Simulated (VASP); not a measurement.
# As (Pm-3m) in VASP: notebook, part 6 of 7

VASP 6.6.1.

## Step 91: Equation of state, PBEsol, 19.17 Å³/atom

INCAR

```
PREC = Low
ENCUT = 500
EDIFF = 1E-6
ISMEAR = 0
SIGMA = 0.05
LREAL = False
LASPH = True
NELM = 100
ALGO = Normal
ISIF = 2
LWAVE = False
LCHARG = False
GGA = PS
ADDGRID = False
```

KPOINTS

```
Automatic mesh
0
Gamma
  7 7 7
```

POSCAR

```
As
1.0
    2.6763699605      0.0000000000      0.0000000000
    0.0000000000      2.6763699605      0.0000000000
    0.0000000000      0.0000000000      2.6763699605
As
1
Direct
    0.5000000000      0.5000000000      0.5000000000
```

Command:

```bash
> cat potpaw_PBE.64/As/POTCAR > POTCAR
> mpirun -np 1 vasp_std > vasp.out
```

It used 2.6 s of CPU time on 1 thread of AMD EPYC 7R13 Processor (Zen 3), with other jobs on the host, which was overloaded at the time.

The run converged, but some of its settings lie outside the range that counts as converged, so its numbers aren't taken as properties of the crystal.

What came out:

| Item | Value |
| --- | --- |
| Free energy | -5.0656 eV |
| Pressure | 2.0 GPa |
| Band gap on the k mesh | none (metal or under the smearing width) |

Caveat: the PAW data sets were made with another functional, which shifts forces and pressure a little.

## Step 92: Equation of state, PBEsol, 20.36 Å³/atom

INCAR is that of step 91.

KPOINTS is that of step 91.

POSCAR

```
As
1.0
    2.7304526116      0.0000000000      0.0000000000
    0.0000000000      2.7304526116      0.0000000000
    0.0000000000      0.0000000000      2.7304526116
As
1
Direct
    0.5000000000      0.5000000000      0.5000000000
```

Command:

```bash
> cat potpaw_PBE.64/As/POTCAR > POTCAR
> mpirun -np 1 vasp_std > vasp.out
```

It used 1.6 s of CPU time on 1 thread of AMD EPYC 7R13 Processor (Zen 3) (shared host), which was overloaded at the time.

These settings aren't checked as converged: the numbers below hold their error.

Results:

| Item | Value |
| --- | --- |
| Free energy | -5.0593 eV |
| Pressure | -3.4 GPa |
| Band gap on the k mesh | none (metal or under the smearing width) |

Caveat: the PAW data sets were made with another functional, which shifts forces and pressure a little.

## Step 93: Equation of state, PBEsol, 19.17 Å³/atom

Changes to INCAR since step 92:

```diff
@@ -1,2 +1,2 @@
-PREC = Low
+PREC = Normal
 ENCUT = 500
```

KPOINTS is that of step 92.

POSCAR

```
As
1.0
    2.6763699605      0.0000000000      0.0000000000
    0.0000000000      2.6763699605      0.0000000000
    0.0000000000      0.0000000000      2.6763699605
As
1
Direct
    0.5000000000      0.5000000000      0.5000000000
```

Potentials or basis: VASP PAW PBE potentials, release 64 (As).

Command:

```bash
> cat potpaw_PBE.64/As/POTCAR > POTCAR
> mpirun -np 1 vasp_std > vasp.out
```

It used 2.7 s of CPU time on 1 thread of AMD EPYC 7R13 Processor (Zen 3) (shared host), which was overloaded at the time.

The run converged, but some of its settings lie outside the range that counts as converged, so its numbers aren't taken as properties of the crystal.

What came out:

| Item | Value |
| --- | --- |
| Free energy | -5.0657 eV |
| Pressure | 2.0 GPa |
| Band gap on the k mesh | none (metal or under the smearing width) |

Caveat: the PAW data sets were made with another functional, which shifts forces and pressure a little.

## Step 94: Equation of state, PBEsol, 20.36 Å³/atom

INCAR is that of step 93.

KPOINTS is that of step 93.

POSCAR

```
As
1.0
    2.7304526116      0.0000000000      0.0000000000
    0.0000000000      2.7304526116      0.0000000000
    0.0000000000      0.0000000000      2.7304526116
As
1
Direct
    0.5000000000      0.5000000000      0.5000000000
```

Command:

```bash
> cat potpaw_PBE.64/As/POTCAR > POTCAR
> mpirun -np 1 vasp_std > vasp.out
```

It used 2.5 s of CPU time on 1 thread of AMD EPYC 7R13 Processor (Zen 3), on a shared host, which was overloaded at the time.

These settings aren't checked as converged: the numbers below hold their error.

Results:

```yaml
Free_energy: -5.0594 eV
Pressure: -3.4 GPa
Band_gap_on_the_k_mesh: none (metal or under the smearing width)
```

Caveat: the PAW data sets were made with another functional, which shifts forces and pressure a little.

## Step 95: Equation of state, PBEsol, 19.17 Å³/atom

Changes to INCAR since step 94:

```diff
@@ -1,2 +1,2 @@
-PREC = Normal
+PREC = Accurate
 ENCUT = 500
@@ -5,3 +5,3 @@
 SIGMA = 0.05
-LREAL = False
+LREAL = Auto
 LASPH = True
```

KPOINTS is that of step 94.

POSCAR

```
As
1.0
    2.6763699605      0.0000000000      0.0000000000
    0.0000000000      2.6763699605      0.0000000000
    0.0000000000      0.0000000000      2.6763699605
As
1
Direct
    0.5000000000      0.5000000000      0.5000000000
```

Command:

```bash
> cat potpaw_PBE.64/As/POTCAR > POTCAR
> mpirun -np 1 vasp_std > vasp.out
```

It used 3.2 s of CPU time on 1 thread of AMD EPYC 7R13 Processor (Zen 3), with other jobs on the host, which was overloaded at the time.

These settings aren't checked as converged: the numbers below hold their error.

Results:

| Item | Value |
| --- | --- |
| Free energy | -5.0661 eV |
| Pressure | 2.1 GPa |
| Band gap on the k mesh | none (metal or under the smearing width) |

Caveat: the PAW data sets were made with another functional, which shifts forces and pressure a little.

## Step 96: Equation of state, PBEsol, 20.36 Å³/atom

INCAR is that of step 95.

KPOINTS is that of step 95.

POSCAR

```
As
1.0
    2.7304526116      0.0000000000      0.0000000000
    0.0000000000      2.7304526116      0.0000000000
    0.0000000000      0.0000000000      2.7304526116
As
1
Direct
    0.5000000000      0.5000000000      0.5000000000
```

Potentials or basis: VASP PAW PBE potentials, release 64 (As).

Command:

```bash
> cat potpaw_PBE.64/As/POTCAR > POTCAR
> mpirun -np 1 vasp_std > vasp.out
```

It used 4.8 s of CPU time on 1 thread of AMD EPYC 7R13 Processor (Zen 3), with other jobs on the host, which was overloaded at the time.

These settings aren't checked as converged: the numbers below hold their error.

What came out:

```yaml
Free_energy: -5.0595 eV
Pressure: -3.5 GPa
Band_gap_on_the_k_mesh: none (metal or under the smearing width)
```

Caveat: the PAW data sets were made with another functional, which shifts forces and pressure a little.

## Step 97: Equation of state, PBEsol, 19.17 Å³/atom

Changes to INCAR since step 96:

```diff
@@ -2,6 +2,6 @@
 ENCUT = 500
-EDIFF = 1E-6
+EDIFF = 1E-4
 ISMEAR = 0
 SIGMA = 0.05
-LREAL = Auto
+LREAL = False
 LASPH = True
```

KPOINTS is that of step 96.

POSCAR

```
As
1.0
    2.6763699605      0.0000000000      0.0000000000
    0.0000000000      2.6763699605      0.0000000000
    0.0000000000      0.0000000000      2.6763699605
As
1
Direct
    0.5000000000      0.5000000000      0.5000000000
```

Command:

```bash
> cat potpaw_PBE.64/As/POTCAR > POTCAR
> mpirun -np 1 vasp_std > vasp.out
```

It used 2.8 s of CPU time on 1 thread of AMD EPYC 7R13 Processor (Zen 3), with other jobs on the host, which was overloaded at the time.

The run converged, but some of its settings lie outside the range that counts as converged, so its numbers aren't taken as properties of the crystal.

Results:

```
Free energy            : -5.0657 eV
Pressure               : 2.0 GPa
Band gap on the k mesh : none (metal or under the smearing width)
```

Caveat: the PAW data sets were made with another functional, which shifts forces and pressure a little.

## Step 98: Equation of state, PBEsol, 20.36 Å³/atom

INCAR is that of step 97.

KPOINTS is that of step 97.

POSCAR

```
As
1.0
    2.7304526116      0.0000000000      0.0000000000
    0.0000000000      2.7304526116      0.0000000000
    0.0000000000      0.0000000000      2.7304526116
As
1
Direct
    0.5000000000      0.5000000000      0.5000000000
```

Command:

```bash
> cat potpaw_PBE.64/As/POTCAR > POTCAR
> mpirun -np 1 vasp_std > vasp.out
```

It used 3.4 s of CPU time on 1 thread of AMD EPYC 7R13 Processor (Zen 3), with other jobs on the host, which was overloaded at the time.

The run converged, but some of its settings lie outside the range that counts as converged, so its numbers aren't taken as properties of the crystal.

Results:

* Free energy: -5.0594 eV
* Pressure: -3.4 GPa
* Band gap on the k mesh: none (metal or under the smearing width)

Caveat: the PAW data sets were made with another functional, which shifts forces and pressure a little.

## Step 99: Equation of state, PBEsol, 19.17 Å³/atom

Changes to INCAR since step 98:

```diff
@@ -1,4 +1,4 @@
 PREC = Accurate
-ENCUT = 500
-EDIFF = 1E-4
+ENCUT = 600
+EDIFF = 1E-6
 ISMEAR = 0
```

KPOINTS is that of step 98.

POSCAR

```
As
1.0
    2.6763699605      0.0000000000      0.0000000000
    0.0000000000      2.6763699605      0.0000000000
    0.0000000000      0.0000000000      2.6763699605
As
1
Direct
    0.5000000000      0.5000000000      0.5000000000
```

Potentials or basis: VASP PAW PBE potentials, release 64 (As).

Command:

```bash
> cat potpaw_PBE.64/As/POTCAR > POTCAR
> mpirun -np 1 vasp_std > vasp.out
```

It used 3.1 s of CPU time on 1 thread of AMD EPYC 7R13 Processor (Zen 3) (shared host), which was overloaded at the time.

These settings aren't checked as converged: the numbers below hold their error.

What came out:

```yaml
Free_energy: -5.0657 eV
Pressure: 2.0 GPa
Band_gap_on_the_k_mesh: none (metal or under the smearing width)
```

Caveat: the PAW data sets were made with another functional, which shifts forces and pressure a little.

## Step 100: Equation of state, PBEsol, 20.36 Å³/atom

INCAR is that of step 99.

KPOINTS is that of step 99.

POSCAR

```
As
1.0
    2.7304526116      0.0000000000      0.0000000000
    0.0000000000      2.7304526116      0.0000000000
    0.0000000000      0.0000000000      2.7304526116
As
1
Direct
    0.5000000000      0.5000000000      0.5000000000
```

Command:

```bash
> cat potpaw_PBE.64/As/POTCAR > POTCAR
> mpirun -np 1 vasp_std > vasp.out
```

It used 3.3 s of CPU time on 1 thread of AMD EPYC 7R13 Processor (Zen 3), on a shared host, which was overloaded at the time.

These settings aren't checked as converged: the numbers below hold their error.

Results:

* Free energy: -5.0594 eV
* Pressure: -3.4 GPa
* Band gap on the k mesh: none (metal or under the smearing width)

Caveat: the PAW data sets were made with another functional, which shifts forces and pressure a little.

## Step 101: Equation of state, PBEsol, 19.17 Å³/atom

Changes to INCAR since step 100:

```diff
@@ -1,3 +1,3 @@
 PREC = Accurate
-ENCUT = 600
+ENCUT = 400
 EDIFF = 1E-6
```

KPOINTS

```
Automatic mesh
0
Gamma
  9 9 9
```

POSCAR

```
As
1.0
    2.6763699605      0.0000000000      0.0000000000
    0.0000000000      2.6763699605      0.0000000000
    0.0000000000      0.0000000000      2.6763699605
As
1
Direct
    0.5000000000      0.5000000000      0.5000000000
```

Command:

```bash
> cat potpaw_PBE.64/As/POTCAR > POTCAR
> mpirun -np 1 vasp_std > vasp.out
```

It used 2.5 s of CPU time on 1 thread of AMD EPYC 7R13 Processor (Zen 3) (shared host), which was overloaded at the time.

The run converged, but some of its settings lie outside the range that counts as converged, so its numbers aren't taken as properties of the crystal.

What came out:

| Quantity | Value |
| --- | --- |
| Free energy | -5.0354 eV |
| Pressure | 1.0 GPa |
| Band gap on the k mesh | none (metal or under the smearing width) |

Caveat: the PAW data sets were made with another functional, which shifts forces and pressure a little.

## Step 102: Equation of state, PBEsol, 20.36 Å³/atom

INCAR is that of step 101.

KPOINTS is that of step 101.

POSCAR

```
As
1.0
    2.7304526116      0.0000000000      0.0000000000
    0.0000000000      2.7304526116      0.0000000000
    0.0000000000      0.0000000000      2.7304526116
As
1
Direct
    0.5000000000      0.5000000000      0.5000000000
```

Potentials or basis: VASP PAW PBE potentials, release 64 (As).

Command:

```bash
> cat potpaw_PBE.64/As/POTCAR > POTCAR
> mpirun -np 1 vasp_std > vasp.out
```

It took 7.7 s on 1 thread of AMD EPYC 7R13 (Zen 3), shared host; peak memory 0.08 GiB.

These settings aren't checked as converged: the numbers below hold their error.

Results:

* Free energy: -5.0237 eV
* Pressure: -3.9 GPa
* Band gap on the k mesh: none (metal or under the smearing width)

Caveat: the PAW data sets were made with another functional, which shifts forces and pressure a little.

## Step 103: Equation of state, PBEsol, 19.17 Å³/atom

Changes to INCAR since step 102:

```diff
@@ -1,3 +1,3 @@
 PREC = Accurate
-ENCUT = 400
+ENCUT = 500
 EDIFF = 1E-6
```

KPOINTS is that of step 102.

POSCAR

```
As
1.0
    2.6763699605      0.0000000000      0.0000000000
    0.0000000000      2.6763699605      0.0000000000
    0.0000000000      0.0000000000      2.6763699605
As
1
Direct
    0.5000000000      0.5000000000      0.5000000000
```

Command:

```bash
> cat potpaw_PBE.64/As/POTCAR > POTCAR
> mpirun -np 1 vasp_std > vasp.out
```

It used 2.9 s of CPU time on 1 thread of AMD EPYC 7R13 Processor (Zen 3) (shared host), which was overloaded at the time.

These settings aren't checked as converged: the numbers below hold their error.

What came out:

| Quantity | Value |
| --- | --- |
| Free energy | -5.0355 eV |
| Pressure | 1.0 GPa |
| Band gap on the k mesh | none (metal or under the smearing width) |

Caveat: the PAW data sets were made with another functional, which shifts forces and pressure a little.

## Step 104: Equation of state, PBEsol, 20.36 Å³/atom

INCAR is that of step 103.

KPOINTS is that of step 103.

POSCAR

```
As
1.0
    2.7304526116      0.0000000000      0.0000000000
    0.0000000000      2.7304526116      0.0000000000
    0.0000000000      0.0000000000      2.7304526116
As
1
Direct
    0.5000000000      0.5000000000      0.5000000000
```

Command:

```bash
> cat potpaw_PBE.64/As/POTCAR > POTCAR
> mpirun -np 1 vasp_std > vasp.out
```

It used 3.2 s of CPU time on 1 thread of AMD EPYC 7R13 Processor (Zen 3), with other jobs on the host, which was overloaded at the time.

The run converged, but some of its settings lie outside the range that counts as converged, so its numbers aren't taken as properties of the crystal.

What came out:

```
Free energy            : -5.0239 eV
Pressure               : -3.9 GPa
Band gap on the k mesh : none (metal or under the smearing width)
```

Caveat: the PAW data sets were made with another functional, which shifts forces and pressure a little.

(Continued in part 7 of 7.)
